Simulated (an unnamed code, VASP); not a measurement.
# Cross-check of ZrO2 (P2_1/c) between VASP and the unnamed code, part 2 of 2

One calculation is typed for both programs; each brings its own data sets. How far apart do they land? The cell is taken from a series of runs on this material, whose earlier steps may have relaxed, scaled, displaced or heated it; both programs get it as it stands.

VASP 6.6.1 and the unnamed code.

So far. Step 2 (VASP: single point, HSE06): The k-mesh is coarse for exact exchange; levels may shift by about 0.1 eV on a finer one.

**3. The unnamed code: single point, HSE06**

Level of this step: the unnamed code beside VASP: Kohn-Sham DFT, plane waves, HSE06 (unnamed code).

The unnamed code runs on its PAW soft_1 files.

The same cell, functional and mesh now go to the unnamed code.

Contents of input.yaml:

```yaml
crystal:
  lattice:
    - [5.12790832, 0.0, -0.0071125]
    - [0.0, 5.21122792, 0.0]
    - [-0.87669963, 0.0, 5.2229316]
  atoms:
    - { symbol: Zr, position: [0.722848, 0.956728, 0.790526] }
    - { symbol: Zr, position: [0.722848, 0.543272, 0.290526] }
    - { symbol: Zr, position: [0.277152, 0.456728, 0.709474] }
    - { symbol: Zr, position: [0.277152, 0.043272, 0.209474] }
    - { symbol: O, position: [0.069978, 0.163525, 0.841347] }
    - { symbol: O, position: [0.069978, 0.336475, 0.341347] }
    - { symbol: O, position: [0.551339, 0.257718, 0.020487] }
    - { symbol: O, position: [0.448661, 0.757718, 0.479513] }
    - { symbol: O, position: [0.551339, 0.242282, 0.520487] }
    - { symbol: O, position: [0.448661, 0.742282, 0.979513] }
    - { symbol: O, position: [0.930022, 0.663525, 0.658653] }
    - { symbol: O, position: [0.930022, 0.836475, 0.158653] }
basis:
  ecutwfc: 420.0
  ecutrho_ratio: 4
  xc_grid: 2
  fft_grid_basis: typed
  precision: f64
kpoints:
  mp_grid: { grid: [2, 2, 2] }
  band_path: { path: [VBM, CBM], npoints: 1 }
hamiltonian:
  xc: hse06
  pseudopotentials:
    kind: paw
    paw: { folder: soft_1, O: "soft_1/O.paw", Zr: "soft_1/Zr.paw" }
scf:
  max_iter: 100
  occupations: { method: fixed }
  exx: { singularity: wigner_seitz }
output:
  forces: true
checkpoint:
  write: "../host.xws.run"
  compress: false
  write_wavefunctions: true
  write_every: 100000
```

Started as:

```console
$ dft run input.yaml --threads 32 --pin off --max-ram 84787MiB --backend cuda --events-out ev --progress --plain --runs-dir out --max-vram 78GiB
```

Numbers of over 12 decimals in the logs are rounded to 6 here.

What it wrote:

```text
exact exchange: scf.exx.singularity resolves to wigner_seitz, which cuts the screened interaction at the faces of the exchange supercell's Wigner-Seitz cell, so that each pair interacts once, at the shortest of its separations (the periodic images that this leaves out come, for a point-like exchange hole, to about 0.005 eV on a filled level). The cut falls within the interaction's reach, and what an exchange supercel
Engine: dft, aarch64-unknown-linux-gnu
Pseudopotentials: kind: paw
Pseudopotential: Zr, paw, valence charge 12, recommended cutoff 420 eV (normal), soft_1/Zr.paw
Pseudopotential: O, paw, valence charge 6, recommended cutoff 420 eV (normal), soft_1/O.paw
Functional definition: HSE06
  parameter a = 0.25
  parameter omega = 0.11/bohr
  exchange = pbe_x - a*pbe_x_sr(omega) + a*exact_x_sr(omega)
  correlation = pbe_c
davidson cushion auto → on  (no smearing: the cushion is to keep the highest requested band from converging to the state above it; pin scf.eigensolver.cushion to override)
[...]
Crystal: 12 atoms, lattice volume = 139.538 Å³
Basis set: ecut = 420 eV, 2735 PW (Γ), exchange–correlation on 72×72×72 points (8 copies of the dense FFT grid, shifted against one another)
Bands: 60, of which v1, the nominal top of the filled ones, is band 48 counted from 1 (47 counted from 0)
Symmetry: 4 space group operations
Space group: P21/c (ITA 14), of the structure as read, at distance tolerance 5.2e-5 Å
k-points: 8
Non-local potential: Zr, projectors of the file, l = 0: 3, l = 1: 2, l = 2: 2, l = 3: 1
Non-local potential: O, projectors of the file, l = 0: 2, l = 1: 2, l = 2: 1
PAW form: soft (Blöchl's): semilocal exchange-correlation on the pseudo side does not see the compensation charge
PAW frozen core: Zr, regenerated for the run's functional, and the local potential with it (the file was generated under x = pbe(κ = 0.804, μ = 0.219515), c = pbe(β = 0.066725))
PAW frozen core: O, regenerated for the run's functional, and the local potential with it (the file was generated under x = pbe(κ = 0.804, μ = 0.219515), c = pbe(β = 0.066725))
PAW one-centre angular grid: Zr, 590 points (default); XC on 64 Gauss nodes
PAW one-centre angular grid: O, 110 points (default); XC on 96 Gauss nodes
Initial density: superposition of atomic densities (chi_scale 0.1, normalization cell, long waves kept (reshape's long-wave potential 0.02 eV rms))
Initial wavefunctions: pseudopotential atomic-orbital guess
[...]
Functional: x = pbe(κ = 0.804, μ = 0.219515), c = pbe(β = 0.066725), warm-up for x = pbe(κ = 0.804, μ = 0.219515) + 0.25 (exact − pbe) at short range (hse, ω = 0.207870 Å⁻¹), c = pbe(β = 0.066725); HSE06 as pw.x's `hse` composes it (authors' and Libxc's form: `xc: wpbeh`)
SCF iter   1: F=—  HF=-21296.433771 eV  |Δ(HF+E_count)|=         —  Δρ=5.63e-2  dr2=4.49e0  Hψ=1416
preconditioner: auto → none  [insulator: Δε(μ)=3.697 eV  Ē_g=16.918 eV  n_scr=34 (ndim 8)  ℏωp=29.5 eV  f_vac=0.000]
SCF iter   2: F=—  HF=-21296.191691 eV  |Δ(HF+E_count)|=   2.42e-1  Δρ=3.89e-2  dr2=1.17e0  Hψ=1385
[...]
SCF iter   6: F=-21296.163895 eV  HF=-21296.163862 eV  |Δ(HF+E_count)|=   2.13e-3  Δρ=5.12e-4  dr2=1.86e-4  Hψ=1176
SCF 1 stopped early in 6 iterations: F = -21296.163895 eV  dr2 = 1.86e-4
  greatest PAW one-centre occupation: 0.997 electrons in one spin orbital (limit 2), on the Zr atom at site 3 (counted from 0), in its partial waves of l = 0
[...]
Exchange kernel: α = 0.2500, screened, ω = 0.2079 Å⁻¹, Wigner–Seitz truncation, v(0) = 924.2203 eV·Å³, q-mesh 2×2×2, nearest image of the exchange supercell L = 10.26 Å, pair-density grid 30×30×30, without the augmentation charges, whose exchange is taken in its separable form by FFT convolution over the k-point mesh (sized by the pseudopotential files, 36×36×36 at the most), smooth part of the exact exchange by dens
Frozen-core exchange: fock
SCF iter   1: F=—  HF=-21304.915481 eV  |Δ(HF+E_count)|=         —  Δρ=1.35e-2  dr2=4.07e-1  Hψ=2454
preconditioner: auto → none  [insulator: Δε(μ)=5.533 eV  Ē_g=19.384 eV  n_scr=34 (ndim 8)  ℏωp=29.5 eV  f_vac=0.025]
SCF iter   2: F=—  HF=-21304.777805 eV  |Δ(HF+E_count)|=   1.38e-1  Δρ=3.12e-3  dr2=1.57e-2  Hψ=2197
[...]
SCF iter   7: F=-21304.832666 eV  HF=-21304.832667 eV  |Δ(HF+E_count)|=   7.88e-6  Δρ=3.59e-5  dr2=3.36e-6  Hψ=1169
SCF 2 stopped early in 7 iterations: F = -21304.832666 eV  dr2 = 3.36e-6
  Residual-converged pass: ⟨swp⟩=4.0  Hψ=1505  notcnv=0  max |occ|·‖R‖ = 5.7e-6 eV (tolerance 6.7e-6 eV)  dr2=3.26e-6  dr2_onsite=7.10e-8  max |Δocc| = 0.0e0
  greatest PAW one-centre occupation: 0.999 electrons in one spin orbital (limit 2), on the Zr atom at site 3 (counted from 0), in its partial waves of l = 0
hybrid outer 1: dexx = +6.456e-2 eV, tail = 7.30e-5 eV
[...]
Exchange kernel: α = 0.2500, screened, ω = 0.2079 Å⁻¹, Wigner–Seitz truncation, v(0) = 924.2203 eV·Å³, q-mesh 2×2×2, nearest image of the exchange supercell L = 10.26 Å, pair-density grid 30×30×30, without the augmentation charges, whose exchange is taken in its separable form by FFT convolution over the k-point mesh (sized by the pseudopotential files, 36×36×36 at the most), smooth part of the exact exchange by dens
Frozen-core exchange: fock
SCF iter   1: F=—  HF=-21304.832189 eV  |Δ(HF+E_count)|=         —  Δρ=8.20e-5  dr2=8.73e-6  Hψ=1172
[...]
SCF iter   2: F=—  HF=-21304.832188 eV  |Δ(HF+E_count)|=   1.42e-6  Δρ=1.80e-5  dr2=2.91e-7  Hψ=1317
SCF iter   3: F=—  HF=-21304.832189 eV  |Δ(HF+E_count)|=   1.49e-6  Δρ=1.60e-5  dr2=3.38e-7  Hψ=1662
SCF iter   4: F=—  HF=-21304.832189 eV  |Δ(HF+E_count)|=   9.55e-8  Δρ=1.79e-6  dr2=5.58e-9  Hψ=1365
SCF iter   5: F=-21304.832189 eV  HF=-21304.832189 eV  |Δ(HF+E_count)|=   2.43e-8  Δρ=1.34e-6  dr2=1.79e-9  Hψ=1706
SCF 3 converged in 5 iterations: F = -21304.832189 eV  dr2 = 1.79e-9
  Residual-converged pass: ⟨swp⟩=2.0  Hψ=958  notcnv=0  max |occ|·‖R‖ = 1.1e-6 eV (tolerance 1.1e-6 eV)  dr2=1.79e-9  dr2_onsite=1.53e-10  max |Δocc| = 0.0e0
hybrid outer 2: dexx = +1.660e-6 eV, tail = 1.63e-8 eV, Δε = 1.50e-3 eV (about 2.31e-5 eV left of the loop's levels), ΔF = 1.08e-2 eV/Å (tail 7.13e-4)
[...]
NSCF: frozen V_eff on 80 k-points, pencils in batches of 32, up to order 264
[...]
NSCF: frozen V_eff on 80 k-points, pencils in batches of 32, up to order 264
[...]
NSCF: frozen V_eff on 80 k-points, pencils in batches of 32, up to order 264
[...]
NSCF: frozen V_eff on 80 k-points, pencils in batches of 32, up to order 264
[...]
NSCF: frozen V_eff on 7 k-points
[...]
NSCF: frozen V_eff on 16 k-points
[...]
NSCF: frozen V_eff on 27 k-points, pencils in batches of 32, up to order 264
[...]
NSCF: frozen V_eff on 19 k-points
[...]
NSCF: frozen V_eff on 7 k-points
[...]
NSCF: frozen V_eff on 2 k-points
hybrid SCF converged: 2 outer / 12 inner (+6 warm-up), last move |dexx| = 1.66e-6 eV, tail = 1.63e-8 eV
Stability not checked: this state was not tested for a lower state beside it, because the functional holds exact exchange (a hybrid, or Hartree-Fock), whose exchange loop this test does not read (fock_operator; see scf.lower_state_search)
Free energy (F): -21304.832189 eV
Frozen-core exchange: fock
Harris-Foulkes:  -21304.832189 eV  (|F-HF|=1.35e-9)
Internal energy: -21304.832189 eV  (E = F + TS)
E sigma→0 (E₀):  -21304.832189 eV
Fermi energy:    9.555972 eV
--- Per-component energies (eV) ---
  E_band       = -545.963942
  E_kinetic    = 2631.820291
  E_local      = -4927.310472  (includes V_loc(G=0)·N_el)
  E_nonlocal   = 691.256890
  E_hartree    = 1721.094209
  E_xc         = -963.779914
  E_vxc        = -1173.546911  (∫ρ·V_xc dr)
  E_exx        = -283.734403  (= α·E_x^exact, valence–valence)
  E_paw        = -13117.381287  (= ΣΔE_a)
  E_vpaw       = -642.910467  (= ΣTr[D̂ρ^β])
  E_aug_tail   = 0.006067  (compensation charges beyond the density's cutoff)
  E_ewald      = -7055.013878
  E_core_change = -1.789691  (= ΣΔE_core)
  E_smearing   = -0.000000  (= −TS)
  E_closure    = -0.000000  (closes the sum)
  Σ components = -21304.832189   (vs F -21304.832189, Δ=3.64e-12)
--- Forces (eV/Å), atoms counted from 1 ---
  atom   1  Zr     0.18975428     0.02829570     0.08714522
  atom   2  Zr     0.18975428    -0.02829570     0.08714522
  atom   3  Zr    -0.18975428     0.02829570    -0.08714522
  atom   4  Zr    -0.18975428    -0.02829570    -0.08714522
  atom   5  O      0.04895442     0.00539126     0.05702525
  atom   6  O      0.04895442    -0.00539126     0.05702525
  [... 6 more lines of this table ...]
  max |Σ_I F_I| component: 5.55e-17 eV/Å
--- Band table (eV; the first three rows and the last of 8) ---
  k-point 0: bands = ["-40.7479", "-40.6745", "-40.6662", "-40.6639", "-18.1575", "-18.0951", "-18.0823", "-17.6587", "-17.5535", "-17.4805", "-17.4043", "-17.3698", "-17.3215", "-17.2805", "-17.2383"
  k-point 1: bands = ["-40.7097", "-40.7097", "-40.6667", "-40.6667", "-17.9227", "-17.9227", "-17.8629", "-17.8629", "-17.6691", "-17.6691", "-17.3717", "-17.3717", "-17.3480", "-17.3480", "-17.2760"
  k-point 2: bands = ["-40.7156", "-40.7156", "-40.6607", "-40.6607", "-17.9607", "-17.9607", "-17.7527", "-17.7527", "-17.6997", "-17.6997", "-17.4555", "-17.4555", "-17.3939", "-17.3939", "-17.1960"
  k-point 7: bands = ["-40.6980", "-40.6980", "-40.6780", "-40.6780", "-18.1183", "-18.1183", "-18.0456", "-18.0456", "-17.4059", "-17.4059", "-17.3244", "-17.3244", "-17.3008", "-17.3008", "-17.2158"
  guard bands above this table: 6 of the run's 60 bands. The solve was not asked for them (output.publish_guard_bands: true or output.eigenvalues: true publishes all)
```

It took 89 s on 1 × NVIDIA GB200 (shared by up to 2 runs) with 32 threads of Arm Neoverse V2, shared host; peak memory 1.4 GiB.

**4. Comparison**

Known differences besides the potentials themselves: exact exchange at q = 0 is treated differently, which shows on coarse meshes; VASP keeps PBE cores, the unnamed code makes them for the functional; fixed occupations in the unnamed code, narrow Gaussian smearing in VASP; the cutoff is 420 eV in the unnamed code and 520 eV in VASP; VASP takes a coarser grid for exact exchange (PRECFOCK = Fast). Total energies have different zeros and are not compared.

The two programs side by side:

```csv
quantity,unnamed code,VASP,difference
gap on the k mesh (eV),5.216,5.212,+0.005
```

Forces on 7 of the 12 atoms, those with the largest forces and the largest differences (eV/Å; atoms numbered as in POSCAR):

```csv
atom,"unnamed code x, y, z","VASP x, y, z"
Zr1,"0.190, 0.028, 0.087","0.163, 0.046, 0.081"
Zr2,"0.190, -0.028, 0.087","0.163, -0.046, 0.081"
Zr3,"-0.190, 0.028, -0.087","-0.163, 0.046, -0.081"
Zr4,"-0.190, -0.028, -0.087","-0.163, -0.046, -0.081"
O5,"0.049, 0.005, 0.057","0.050, 0.005, 0.051"
O6,"0.049, -0.005, 0.057","0.050, -0.004, 0.051"
O11,"-0.049, 0.005, -0.057","-0.050, 0.005, -0.051"
```

The forces differ by 12 meV/Å r.m.s., which is 17.8 % of the r.m.s. force of 0.069 eV/Å (both taken over all components). A gap on the mesh is an upper bound, since the band edges may lie between its points.

**5. Outcome**

```yaml
r_m_s_force_difference_single_point_hse06: 12 meV/Å
```

The r.m.s. force difference is 12 meV/Å (single point, HSE06), at about the 12 meV/Å picked in this series as the mark of a large difference. What causes the difference of the single point, HSE06 pair stays open here. How closely two codes agree says nothing of how well the functional describes the real material.

[Lines on the potential files, build, host, timing and source positions are cut from VASP's logs without a mark.]

[Logs are printed without paths, hosts, clocks, repeated set-up lines and the standing remarks that a program may print on its own settings, such as how far it seeks lower states.]

[Hosts, paths, dates, database ids (printed as entryN), source tags and the programs' standing remarks are cut or masked in the printed files.]

[VASP runs that did not converge can be left out without a line of their own.]
